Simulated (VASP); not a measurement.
# Dy3Be2Se (P6/mmm) in VASP: a series of runs

Dy3Be2Se is run at these levels: PBE; tasks: single point, relaxation of cell and atoms.

Program: VASP 6.6.1. These are calculated values, not measurements. Logs are shortened: lines on timing, memory, paths and dates and some standing lists are left out, and cuts for length are marked.

## 1. The cell of the first run

It takes space group P6/mmm (No. 191, hexagonal). Conventional cell: a = 6.661 Å, b = 6.661 Å, c = 3.937 Å, α = 90.00°, β = 90.00°, γ = 120.00°. Dy (site symmetry mmm) has 4 Be at 2.75 Å and 4 Dy at 3.33 Å within 3.6 Å. Within 3.6 Å of Be (site symmetry -6m2) lie 6 Dy at 2.75 Å. Se (site symmetry 6/mmm) has 6 Be at 3.85 Å and 12 Dy at 3.87 Å and 2 Se at 3.94 Å within 5.0 Å.

The cell was generated, and may not be a known phase.

## 2. Single point, PBE

File INCAR:

```
ALGO = Normal
EDIFF = 1E-6
ENCUT = 600
GGA = PE
GGA_COMPAT = False
ISIF = 2
ISMEAR = 0
LASPH = True
LCHARG = False
LMAXMIX = 6
LREAL = False
LWAVE = False
NBANDS = 28
NELM = 200
PREC = Accurate
SIGMA = 0.1
```

File KPOINTS:

```
k-points
0
Gamma
  6 6 10
```

File POSCAR:

```
Dy3Be2Se
1.0
    6.6614947991      0.0000000000      0.0000000000
   -3.3307473995      5.7690237232      0.0000000000
    0.0000000000      0.0000000000      3.9373605951
Dy Be Se
3 2 1
Direct
    0.5000000000      0.0000000000      0.5000000000
    0.0000000000      0.5000000000      0.5000000000
    0.5000000000      0.5000000000      0.5000000000
    0.3333333333      0.6666666667      0.0000000000
    0.6666666667      0.3333333333      0.0000000000
    0.0000000000      0.0000000000      0.0000000000
```

Potentials or basis: VASP PAW PBE potentials, release 64 (Dy_3, Be, Se), 4f in core.

Launch:

```bash
$ cat potpaw_PBE.64/Dy_3/POTCAR potpaw_PBE.64/Be/POTCAR potpaw_PBE.64/Se/POTCAR > POTCAR
$ mpirun -np 1 vasp_std > vasp.out
```

OUTCAR:

```text
EDIFF = 1E-6
   ENCUT = 600
   GGA = PE
   ISIF = 2
   ISMEAR = 0
   LASPH = True
   LREAL = False
   NELM = 200
   PREC = Accurate

 ion  position               nearest neighbor table
   1  0.500  0.000  0.500-   4 2.75   5 2.75   4 2.75   5 2.75   3 3.33   3 3.33   2 3.33   2 3.33

   2  0.000  0.500  0.500-   4 2.75   5 2.75   4 2.75   5 2.75   3 3.33   3 3.33   1 3.33   1 3.33

   3  0.500  0.500  0.500-   4 2.75   5 2.75   4 2.75   5 2.75   1 3.33   1 3.33   2 3.33   2 3.33

   4  0.333  0.667  0.000-   1 2.75   1 2.75   2 2.75   2 2.75   3 2.75   3 2.75
   5  0.667  0.333  0.000-   1 2.75   1 2.75   2 2.75   2 2.75   3 2.75   3 2.75
   6  0.000  0.000  0.000-

  LATTYP: Found a hexagonal cell.
 ALAT       =     6.6614947991
 C/A-ratio  =     0.5910626239

  Lattice vectors:

 A1 = (   6.6614947991,   0.0000000000,   0.0000000000)
 A2 = (  -3.3307473995,   5.7690237232,   0.0000000000)
 A3 = (   0.0000000000,   0.0000000000,   3.9373605951)

Analysis of symmetry for initial positions (statically):
=====================================================================
 Subroutine PRICEL returns:
 Original cell was already a primitive cell.

 Routine SETGRP: Setting up the symmetry group for a
 hexagonal supercell.

 Subroutine GETGRP returns: Found 24 space group operations
 (whereof 24 operations were pure point group operations)
 out of a pool of 24 trial point group operations.

The static configuration has the point symmetry D_6h.

Analysis of symmetry for dynamics (positions and initial velocities):
=====================================================================
 Subroutine PRICEL returns:
 Original cell was already a primitive cell.

 Routine SETGRP: Setting up the symmetry group for a
 hexagonal supercell.

 Subroutine GETGRP returns: Found 24 space group operations
 (whereof 24 operations were pure point group operations)
 out of a pool of 24 trial point group operations.

The dynamic configuration has the point symmetry D_6h.

 Subroutine INISYM returns: Found 24 space group operations
 (whereof 24 operations are pure point group operations),
 and found     1 'primitive' translations

----------------------------------------------------------------------------------------

                                     Primitive cell

  volume of cell :     151.3140

  direct lattice vectors                    reciprocal lattice vectors
     6.661494799  0.000000000  0.000000000     0.150116457  0.086669777  0.000000000
    -3.330747399  5.769023723  0.000000000     0.000000000  0.173339554  0.000000000
     0.000000000  0.000000000  3.937360595     0.000000000  0.000000000  0.253977246

  length of vectors
     6.661494799  6.661494799  3.937360595     0.173339554  0.173339554  0.253977246

  position of ions in fractional coordinates (direct lattice)
     0.500000000  0.000000000  0.500000000
     1.000000000  0.500000000  0.500000000
     0.500000000  0.500000000  0.500000000
     0.333333333  0.666666667  0.000000000
     0.666666667  0.333333333  0.000000000
     0.000000000  0.000000000  0.000000000

  ion indices of the primitive-cell ions
   primitive index   ion index
                 1           1
                 2           2
                 3           3
                 4           4
                 5           5
                 6           6

----------------------------------------------------------------------------------------

 KPOINTS: k-points

Automatic generation of k-mesh.
 Grid dimensions read from file:
 generate k-points for:    6    6   10

 Generating k-lattice:

  Cartesian coordinates                     Fractional coordinates (reciprocal lattice)
     0.025019410  0.014444963  0.000000000     0.166666667  0.000000000  0.000000000
     0.000000000  0.028889926  0.000000000     0.000000000  0.166666667  0.000000000
     0.000000000  0.000000000  0.025397725     0.000000000  0.000000000  0.100000000

  Length of vectors
     0.028889926  0.028889926  0.025397725

  Shift w.r.t. Gamma in fractional coordinates (k-lattice)
     0.000000000  0.000000000  0.000000000

 Subroutine IBZKPT returns following result:
 ===========================================

 Found     42 irreducible k-points:

 Following reciprocal coordinates:
            Coordinates               Weight
  0.000000  0.000000  0.000000      1.000000
  0.166667 -0.000000  0.000000      6.000000
  0.333333 -0.000000  0.000000      6.000000
  0.500000 -0.000000  0.000000      3.000000
  0.166667  0.166667  0.000000      6.000000
  0.333333  0.166667  0.000000     12.000000
[... 16 lines left out ...]
  0.166667 -0.000000  0.300000     12.000000
  0.333333 -0.000000  0.300000     12.000000
 [... further k-points ...]
   k-points           NKPTS =     42   k-points in BZ     NKDIM =     42   number of bands    NBANDS=     28
   number of dos      NEDOS =    301   number of ions     NIONS =      6
   total plane-waves  NPLWV =  93312
   dimension x,y,z NGX =    54 NGY =   54 NGZ =   32
   dimension x,y,z NGXF=   108 NGYF=  108 NGZF=   64
   ions per type =               3   2   1
   NGX,Y,Z   is equivalent  to a cutoff of  13.48, 13.48, 13.51 a.u.
   NGXF,Y,Z  is equivalent  to a cutoff of  26.95, 26.95, 27.02 a.u.
 SYSTEM =  unknown system
   PREC   = accura    normal or accurate (medium, high low for compatibility)
   ISTART =      0    job   : 0-new  1-cont  2-samecut
   ICHARG =      2    charge: 1-file 2-atom 10-const
   ISPIN  =      1    spin polarized calculation?
   LNONCOLLINEAR =      F non collinear calculations
   LSORBIT =      F    spin-orbit coupling
   LASPH  =      T    aspherical Exc in radial PAW
   ENCUT  =  600.0 eV  44.10 Ry    6.64 a.u.  13.30 13.30  7.86*2*pi/ulx,y,z
   NELM   =    200;   NELMIN=  2; NELMDL= -5     # of ELM steps
   EDIFF  = 0.1E-05   stopping-criterion for ELM
   LREAL  =      F    real-space projection
   EDIFFG = 0.1E-04   stopping-criterion for IOM
   NSW    =      0    number of steps for IOM
   IBRION =     -1    ionic relax: 0-MD 1-quasi-New 2-CG
   NFREE  =      0    steps in history (QN), initial steepest desc. (CG)
   ISIF   =      2    stress and relaxation
   ISYM   =      2    0-nonsym 1-usesym 2-fastsym
   POTIM  = 0.5000    time-step for ionic-motion
   TEBEG  =    0.0;   TEEND  =   0.0 temperature during run
   PSTRESS=    0.0 pullay stress
   NELECT =      37.0000    total number of electrons
   NUPDOWN=      -1.0000    fix difference up-down
   EMIN   =  10.00;   EMAX   =-10.00  energy-range for DOS
   EFERMI =   0.00;   METHOD = LEGACY
   ISMEAR =     0;   SIGMA  =   0.10  broadening in eV -4-tet -1-fermi 0-gaus
   EFERMI_NEDOS =   21; number of points for ismear=-14 and -15
   IALGO  =     38    algorithm
   IMIX   =      4    mixing-type and parameters
     AMIX     =   0.40;   BMIX     =  1.00
     AMIX_MAG =   1.60;   BMIX_MAG =  1.00
  volume/ion in A,a.u.               =      25.22       170.19
  Fermi-wavevector in a.u.,A,eV,Ry     =   1.023723  1.934555 14.259017  1.048008
  Thomas-Fermi vector in A             =   2.157471
   LORBIT       =      0    0 simple, 1 ext, 2 COOP (PROOUT), +10 PAW based schemes
   GGA     = PE    functional components
   LHFCALC =     F    Hartree Fock is set to
   AEXX    =    0.0000 exact exchange contribution
   IVDW    =     0    specifies the selected vdW correction
   LEPSILON=     F    determine dielectric tensor
   LRPA    =     F    only Hartree local field effects (RPA)
 non-spin polarized calculation
 Gauss-broadening in eV      SIGMA  =   0.10
  energy-cutoff  :      600.00
  volume of cell :      151.31
 maximum number of plane-waves:      5073
 NGX is ok and might be reduce to    54
   NGX = 27   NGY = 27   NGZ = 15

 number of electron      37.0000000 magnetization

 Free energy of the ion-electron system (eV)
  ---------------------------------------------------
  ext. energy  EPLUGINS =         0.00000000
  ---------------------------------------------------
  free energy    TOTEN  =       -22.41831865 eV

  energy without entropy =      -22.39151989  energy(sigma->0) =      -22.40491927

 E-fermi :   2.9189     XC(G=0):  -9.3661

 val. band max:        2.9120511330   @ k =   0.5000  -0.0000   0.2000
 cond. band min:       2.9219092554   @ k =   0.3333   0.3333   0.0000
 fundamental gap:      0.0098581224
 Fermi energy:         2.9189415033

 k-point     1 :       0.0000    0.0000    0.0000
  band No.  band energies     occupation
      1     -20.8887      2.00000
      2     -20.8643      2.00000
      3     -20.8643      2.00000
      4     -20.4998      2.00000
      5     -20.4286      2.00000
      6     -20.3139      2.00000
[... 20 lines left out ...]
     27       5.7693      0.00000
     28       6.5019      0.00000

 k-point     2 :       0.1667   -0.0000    0.0000
  band No.  band energies     occupation
      1     -20.8696      2.00000
      2     -20.8388      2.00000
      3     -20.8356      2.00000
      4     -20.5190      2.00000
      5     -20.4219      2.00000
      6     -20.3207      2.00000
[... 20 lines left out ...]
     27       5.6334      0.00000
     28       6.2382      0.00000

 k-point     3 :       0.3333   -0.0000    0.0000
  band No.  band energies     occupation
      1     -20.8685      2.00000
      2     -20.7714      2.00000
      3     -20.7079      2.00000
      4     -20.5749      2.00000
      5     -20.4046      2.00000
      6     -20.3384      2.00000
[... 20 lines left out ...]
     27       5.7452      0.00000
     28       5.7601      0.00000

 k-point     4 :       0.5000   -0.0000    0.0000
  band No.  band energies     occupation
      1     -20.8686      2.00000
      2     -20.7076      2.00000
      3     -20.6332      2.00000
      4     -20.5868      2.00000
      5     -20.3971      2.00000
      6     -20.3907      2.00000
[... 578 lines left out ...]
     27       6.2113      0.00000
     28       6.6595      0.00000

 k-point    23 :       0.1667   -0.0000    0.3000
  band No.  band energies     occupation
      1     -20.8585      2.00000
      2     -20.8286      2.00000
      3     -20.8242      2.00000
      4     -20.5207      2.00000
      5     -20.5129      2.00000
      6     -20.4100      2.00000
[... 20 lines left out ...]
     27       6.1565      0.00000
     28       6.3569      0.00000

 k-point    24 :       0.3333   -0.0000    0.3000
  band No.  band energies     occupation
      1     -20.8575      2.00000
      2     -20.7621      2.00000
      3     -20.6968      2.00000
      4     -20.5680      2.00000
      5     -20.5018      2.00000
      6     -20.4293      2.00000
[... 20 lines left out ...]
     27       5.6378      0.00000
     28       5.9938      0.00000

 [... further k-points ...]

------------------------ aborting loop because EDIFF is reached ----------------------------------------

  FORCE on cell =-STRESS in cart. coord.  units (eV):
  Direction    XX          YY          ZZ          XY          YZ          ZX
  --------------------------------------------------------------------------------------
  -------------------------------------------------------------------------------------
  Total        0.1973503      0.1973503      0.1635108      0.0000000      0.0000000     -0.0000000
  in kB        2.0896294      2.0896294      1.7313224      0.0000000      0.0000000     -0.0000000
  external PRESSURE =       1.9701937 kB  Pullay stress =       0.0000000 kB

 VOLUME and BASIS-vectors are now :
 -----------------------------------------------------------------------------
  energy-cutoff  :      600.00
  volume of cell :      151.31
      direct lattice vectors                 reciprocal lattice vectors
     6.661494799  0.000000000  0.000000000     0.150116457  0.086669777  0.000000000
    -3.330747399  5.769023723  0.000000000     0.000000000  0.173339554  0.000000000
     0.000000000  0.000000000  3.937360595     0.000000000  0.000000000  0.253977246

 POSITION                                       TOTAL-FORCE (eV/Angst)
 -----------------------------------------------------------------------------------
      3.33075      0.00000      1.96868         0.000000      0.000000      0.000000
     -1.66537      2.88451      1.96868         0.000000      0.000000      0.000000
      1.66537      2.88451      1.96868         0.000000      0.000000      0.000000
     -0.00000      3.84602      0.00000         0.000000     -0.000000      0.000000
      3.33075      1.92301      0.00000        -0.000000      0.000000      0.000000
      0.00000      0.00000      0.00000         0.000000      0.000000      0.000000
 -----------------------------------------------------------------------------------
    total drift:                                0.000000      0.000000      0.000000

  FREE ENERGIE OF THE ION-ELECTRON SYSTEM (eV)
  ---------------------------------------------------
  free  energy   TOTEN  =       -22.4183186525 eV

  energy  without entropy=      -22.3915198923  energy(sigma->0) =      -22.40491927
```

Run time: 3.3 min. Hardware: 1 thread of AMD EPYC 7R13 (Zen 3), shared host; peak memory 0.39 GiB.

Results:

```yaml
Free_energy: -22.4183 eV
Pressure: 0.2 GPa
Band_gap_on_the_k_mesh: zero (an odd number of electrons rules out a gap without spin polarisation)
```

Levels at points of the mesh, in eV from the Fermi level:
| k point | band 16 | band 17 | band 18 | band 19 | band 20 | band 21 |
| --- | --- | --- | --- | --- | --- | --- |
| (0.00, 0.00, 0.00) | -1.53 | -1.18 | -0.77 | -0.75 | -0.03 | 0.35 |
| (0.50, 0.00, 0.00) | -0.83 | -0.45 | -0.23 | -0.20 | 0.02 | 0.39 |
| (0.00, 0.00, 0.50) | -2.36 | -0.15 | -0.15 | 0.59 | 0.59 | 0.81 |
| (0.50, 0.00, 0.50) | -1.28 | -0.93 | -0.78 | -0.09 | 0.19 | 0.99 |

Caveat: spin-orbit coupling is left out, which moves the levels of the heavy elements; the 4f electrons are frozen in the core, so they carry no moment and show no levels; the run has no spin polarisation. Spin polarisation is off, so any magnetic state and its effect on volume and gap are missing.

(Part 1 of 2 ends here.)
